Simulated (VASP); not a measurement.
# ScGa3H (Pm-3m) in VASP: single point with PBE

Aim: the single point of ScGa3H with PBE.

All numbers are computed with VASP 6.6.1; they aren't measurements. Logs are shortened: lines on timing, memory, paths and dates and some standing lists are left out, and cuts for length are marked.

## Step 1: The cell of the first run

The structure is cubic, space group Pm-3m (No. 221). Conventional cell: a = 4.216 Å, b = 4.216 Å, c = 4.216 Å, α = 90.00°, β = 90.00°, γ = 90.00°. Sc (site symmetry m-3m) has 12 Ga at 2.98 Å and 8 H at 3.65 Å within 3.9 Å. Within 2.8 Å of Ga (site symmetry 4/mmm) lie 2 H at 2.11 Å. Within 2.8 Å of H (site symmetry m-3m) lie 6 Ga at 2.11 Å.

## Step 2: Single point, PBE

File INCAR:

```
SYSTEM = ScGa3H
  ALGO = Fast
  EDIFF = 1E-6
  ENCUT = 520
  GGA = PE
  ISIF = 2
  ISMEAR = 0
  LASPH = .TRUE.
  LCHARG = .FALSE.
  LREAL = .FALSE.
  LWAVE = .FALSE.
  NBANDS = 34
  NELM = 100
  PREC = Accurate
  SIGMA = 0.1
```

File KPOINTS:

```
k-points
0
G
  8 8 8
  0 0 0
```

File POSCAR:

```
ScGa3H
1.0
    4.2162451559      0.0000000000      0.0000000000
    0.0000000000      4.2162451559      0.0000000000
    0.0000000000      0.0000000000      4.2162451559
Sc Ga H
1 3 1
Direct
    0.0000000000      0.0000000000      0.0000000000
    0.0000000000      0.5000000000      0.5000000000
    0.5000000000      0.0000000000      0.5000000000
    0.5000000000      0.5000000000      0.0000000000
    0.5000000000      0.5000000000      0.5000000000
```

Potentials or basis: VASP PAW PBE potentials, release 64 (Sc_sv, Ga_d, H).

Started as:

```bash
> cat potpaw_PBE.64/Sc_sv/POTCAR potpaw_PBE.64/Ga_d/POTCAR potpaw_PBE.64/H/POTCAR > POTCAR
> mpirun -np 1 vasp_std > vasp.out
```

OUTCAR:

```text
SYSTEM = ScGa3H
   EDIFF = 1E-6
   ENCUT = 520
   GGA = PE
   ISIF = 2
   ISMEAR = 0
   LASPH = .TRUE.
   LREAL = .FALSE.
   NELM = 100
   PREC = Accurate

 ion  position               nearest neighbor table
   1  0.000  0.000  0.000-   2 2.98   3 2.98   4 2.98   2 2.98   3 2.98   2 2.98   4 2.98   2 2.98
                             3 2.98   4 2.98   3 2.98   4 2.98
   2  0.000  0.500  0.500-   1 2.98   1 2.98   1 2.98   1 2.98
   3  0.500  0.000  0.500-   1 2.98   1 2.98   1 2.98   1 2.98
   4  0.500  0.500  0.000-   1 2.98   1 2.98   1 2.98   1 2.98
   5  0.500  0.500  0.500-

  LATTYP: Found a simple cubic cell.
 ALAT       =     4.2162451559

  Lattice vectors:

 A1 = (   4.2162451559,   0.0000000000,   0.0000000000)
 A2 = (   0.0000000000,   4.2162451559,   0.0000000000)
 A3 = (   0.0000000000,   0.0000000000,   4.2162451559)

Analysis of symmetry for initial positions (statically):
=====================================================================
 Subroutine PRICEL returns:
 Original cell was already a primitive cell.

 Routine SETGRP: Setting up the symmetry group for a
 simple cubic supercell.

 Subroutine GETGRP returns: Found 48 space group operations
 (whereof 48 operations were pure point group operations)
 out of a pool of 48 trial point group operations.

The static configuration has the point symmetry O_h .

Analysis of symmetry for dynamics (positions and initial velocities):
=====================================================================
 Subroutine PRICEL returns:
 Original cell was already a primitive cell.

 Routine SETGRP: Setting up the symmetry group for a
 simple cubic supercell.

 Subroutine GETGRP returns: Found 48 space group operations
 (whereof 48 operations were pure point group operations)
 out of a pool of 48 trial point group operations.

The dynamic configuration has the point symmetry O_h .

 Subroutine INISYM returns: Found 48 space group operations
 (whereof 48 operations are pure point group operations),
 and found     1 'primitive' translations

----------------------------------------------------------------------------------------

                                     Primitive cell

  volume of cell :      74.9510

  direct lattice vectors                    reciprocal lattice vectors
     4.216245156  0.000000000  0.000000000     0.237177859  0.000000000  0.000000000
     0.000000000  4.216245156  0.000000000     0.000000000  0.237177859  0.000000000
     0.000000000  0.000000000  4.216245156     0.000000000  0.000000000  0.237177859

  length of vectors
     4.216245156  4.216245156  4.216245156     0.237177859  0.237177859  0.237177859

  position of ions in fractional coordinates (direct lattice)
     0.000000000  0.000000000  0.000000000
     0.000000000  0.500000000  0.500000000
     0.500000000  0.000000000  0.500000000
     0.500000000  0.500000000  0.000000000
     0.500000000  0.500000000  0.500000000

  ion indices of the primitive-cell ions
   primitive index   ion index
                 1           1
                 2           2
                 3           3
                 4           4
                 5           5

----------------------------------------------------------------------------------------

 KPOINTS: k-points

Automatic generation of k-mesh.
 Grid dimensions read from file:
 generate k-points for:    8    8    8

 Generating k-lattice:

  Cartesian coordinates                     Fractional coordinates (reciprocal lattice)
     0.029647232  0.000000000  0.000000000     0.125000000  0.000000000  0.000000000
     0.000000000  0.029647232  0.000000000     0.000000000  0.125000000  0.000000000
     0.000000000  0.000000000  0.029647232     0.000000000  0.000000000  0.125000000

  Length of vectors
     0.029647232  0.029647232  0.029647232

  Shift w.r.t. Gamma in fractional coordinates (k-lattice)
     0.000000000  0.000000000  0.000000000

 Subroutine IBZKPT returns following result:
 ===========================================

 Found     35 irreducible k-points:

 Following reciprocal coordinates:
            Coordinates               Weight
  0.000000  0.000000  0.000000      1.000000
  0.125000  0.000000  0.000000      6.000000
  0.250000  0.000000  0.000000      6.000000
  0.375000  0.000000  0.000000      6.000000
  0.500000  0.000000  0.000000      3.000000
  0.125000  0.125000  0.000000     12.000000
[... 16 lines left out ...]
  0.375000  0.375000  0.125000     24.000000
  0.500000  0.375000  0.125000     24.000000
 [... further k-points ...]
   k-points           NKPTS =     35   k-points in BZ     NKDIM =     35   number of bands    NBANDS=     34
   number of dos      NEDOS =    301   number of ions     NIONS =      5
   total plane-waves  NPLWV =  32768
   dimension x,y,z NGX =    32 NGY =   32 NGZ =   32
   dimension x,y,z NGXF=    64 NGYF=   64 NGZF=   64
   ions per type =               1   3   1
   NGX,Y,Z   is equivalent  to a cutoff of  12.62, 12.62, 12.62 a.u.
   NGXF,Y,Z  is equivalent  to a cutoff of  25.24, 25.24, 25.24 a.u.
 SYSTEM =  ScGa3H
   PREC   = accura    normal or accurate (medium, high low for compatibility)
   ISTART =      0    job   : 0-new  1-cont  2-samecut
   ICHARG =      2    charge: 1-file 2-atom 10-const
   ISPIN  =      1    spin polarized calculation?
   LNONCOLLINEAR =      F non collinear calculations
   LSORBIT =      F    spin-orbit coupling
   LASPH  =      T    aspherical Exc in radial PAW
   ENCUT  =  520.0 eV  38.22 Ry    6.18 a.u.   7.84  7.84  7.84*2*pi/ulx,y,z
   NELM   =    100;   NELMIN=  2; NELMDL= -5     # of ELM steps
   EDIFF  = 0.1E-05   stopping-criterion for ELM
   LREAL  =      F    real-space projection
   EDIFFG = 0.1E-04   stopping-criterion for IOM
   NSW    =      0    number of steps for IOM
   IBRION =     -1    ionic relax: 0-MD 1-quasi-New 2-CG
   NFREE  =      0    steps in history (QN), initial steepest desc. (CG)
   ISIF   =      2    stress and relaxation
   ISYM   =      2    0-nonsym 1-usesym 2-fastsym
   POTIM  = 0.5000    time-step for ionic-motion
   TEBEG  =    0.0;   TEEND  =   0.0 temperature during run
   PSTRESS=    0.0 pullay stress
   NELECT =      51.0000    total number of electrons
   NUPDOWN=      -1.0000    fix difference up-down
   EMIN   =  10.00;   EMAX   =-10.00  energy-range for DOS
   EFERMI =   0.00;   METHOD = LEGACY
   ISMEAR =     0;   SIGMA  =   0.10  broadening in eV -4-tet -1-fermi 0-gaus
   EFERMI_NEDOS =   21; number of points for ismear=-14 and -15
   IALGO  =     68    algorithm
   IMIX   =      4    mixing-type and parameters
     AMIX     =   0.40;   BMIX     =  1.00
     AMIX_MAG =   1.60;   BMIX_MAG =  1.00
  volume/ion in A,a.u.               =      14.99       101.16
  Fermi-wavevector in a.u.,A,eV,Ry     =   1.439922  2.721058 28.209993  2.073376
  Thomas-Fermi vector in A             =   2.558724
   LORBIT       =      0    0 simple, 1 ext, 2 COOP (PROOUT), +10 PAW based schemes
   GGA     = PE    functional components
   LHFCALC =     F    Hartree Fock is set to
   AEXX    =    0.0000 exact exchange contribution
   IVDW    =     0    specifies the selected vdW correction
   LEPSILON=     F    determine dielectric tensor
   LRPA    =     F    only Hartree local field effects (RPA)
 non-spin polarized calculation
 RMM-DIIS sequential band-by-band and
 Gauss-broadening in eV      SIGMA  =   0.10
  energy-cutoff  :      520.00
  volume of cell :       74.95
 maximum number of plane-waves:      2040
 NGX is ok and might be reduce to    32
   NGX = 15   NGY = 15   NGZ = 15

 number of electron      50.9999976 magnetization

 Free energy of the ion-electron system (eV)
  ---------------------------------------------------
  ext. energy  EPLUGINS =         0.00000000
  ---------------------------------------------------
  free energy    TOTEN  =       -19.07427593 eV

  energy without entropy =      -19.06104565  energy(sigma->0) =      -19.06766079

 E-fermi :   5.6556     XC(G=0): -11.2360

 val. band max:        5.6345822618   @ k =   0.5000   0.3750   0.0000
 cond. band min:       5.6763501848   @ k =   0.2500   0.1250   0.1250
 fundamental gap:      0.0417679231
 Fermi energy:         5.6555781400

 k-point     1 :       0.0000    0.0000    0.0000
  band No.  band energies     occupation
      1     -43.6312      2.00000
      2     -22.2880      2.00000
      3     -22.2880      2.00000
      4     -22.2880      2.00000
      5      -9.2750      2.00000
      6      -9.1209      2.00000
[... 26 lines left out ...]
     33      10.5222      0.00000
     34      10.5223      0.00000

 k-point     2 :       0.1250    0.0000    0.0000
  band No.  band energies     occupation
      1     -43.6311      2.00000
      2     -22.2911      2.00000
      3     -22.2879      2.00000
      4     -22.2879      2.00000
      5      -9.2588      2.00000
      6      -9.1180      2.00000
[... 26 lines left out ...]
     33      10.6586      0.00000
     34      11.1172      0.00000

 k-point     3 :       0.2500    0.0000    0.0000
  band No.  band energies     occupation
      1     -43.6308      2.00000
      2     -22.2985      2.00000
      3     -22.2876      2.00000
      4     -22.2876      2.00000
      5      -9.2160      2.00000
      6      -9.1107      2.00000
[... 26 lines left out ...]
     33      10.3241      0.00000
     34      11.2069      0.00000
[... 704 lines left out ...]
 k-point    23 :       0.3750    0.3750    0.1250
  band No.  band energies     occupation
      1     -43.6299      2.00000
      2     -22.3033      2.00000
      3     -22.3028      2.00000
      4     -22.2889      2.00000
      5      -9.0818      2.00000
      6      -9.0292      2.00000
[... 26 lines left out ...]
     33      11.6483      0.00000
     34      12.6474      0.00000

 k-point    24 :       0.5000    0.3750    0.1250
  band No.  band energies     occupation
      1     -43.6298      2.00000
      2     -22.3058      2.00000
      3     -22.3026      2.00000
      4     -22.2887      2.00000
      5      -9.0597      2.00000
      6      -9.0267      2.00000
[... 26 lines left out ...]
     33      10.9406      0.00000
     34      12.2597      0.00000

 [... further k-points ...]

------------------------ aborting loop because EDIFF is reached ----------------------------------------

  FORCE on cell =-STRESS in cart. coord.  units (eV):
  Direction    XX          YY          ZZ          XY          YZ          ZX
  --------------------------------------------------------------------------------------
  -------------------------------------------------------------------------------------
  Total        0.0862071      0.0862071      0.0862071     -0.0000000     -0.0000000     -0.0000000
  in kB        1.8427911      1.8427911      1.8427911     -0.0000000     -0.0000000     -0.0000000
  external PRESSURE =       1.8427911 kB  Pullay stress =       0.0000000 kB

 VOLUME and BASIS-vectors are now :
 -----------------------------------------------------------------------------
  energy-cutoff  :      520.00
  volume of cell :       74.95
      direct lattice vectors                 reciprocal lattice vectors
     4.216245156  0.000000000  0.000000000     0.237177859  0.000000000  0.000000000
     0.000000000  4.216245156  0.000000000     0.000000000  0.237177859  0.000000000
     0.000000000  0.000000000  4.216245156     0.000000000  0.000000000  0.237177859

 POSITION                                       TOTAL-FORCE (eV/Angst)
 -----------------------------------------------------------------------------------
      0.00000      0.00000      0.00000         0.000000      0.000000      0.000000
      0.00000      2.10812      2.10812         0.000000      0.000000      0.000000
      2.10812      0.00000      2.10812         0.000000      0.000000      0.000000
      2.10812      2.10812      0.00000         0.000000      0.000000      0.000000
      2.10812      2.10812      2.10812         0.000000      0.000000      0.000000
 -----------------------------------------------------------------------------------
    total drift:                                0.000000     -0.000000     -0.000000

  FREE ENERGIE OF THE ION-ELECTRON SYSTEM (eV)
  ---------------------------------------------------
  free  energy   TOTEN  =       -19.0742759345 eV

  energy  without entropy=      -19.0610456458  energy(sigma->0) =      -19.06766079
```

Wall time 53 s (1 thread of Intel Xeon Platinum 8488C (Sapphire Rapids), shared host); peak memory 0.23 GiB.

What came out:

```
Free energy            : -19.0743 eV
Pressure               : 0.2 GPa
Band gap on the k mesh : zero (an odd number of electrons rules out a gap without spin polarisation)
```

The gap in the log of VASP goes by the Fermi energy; the results here count the filled bands.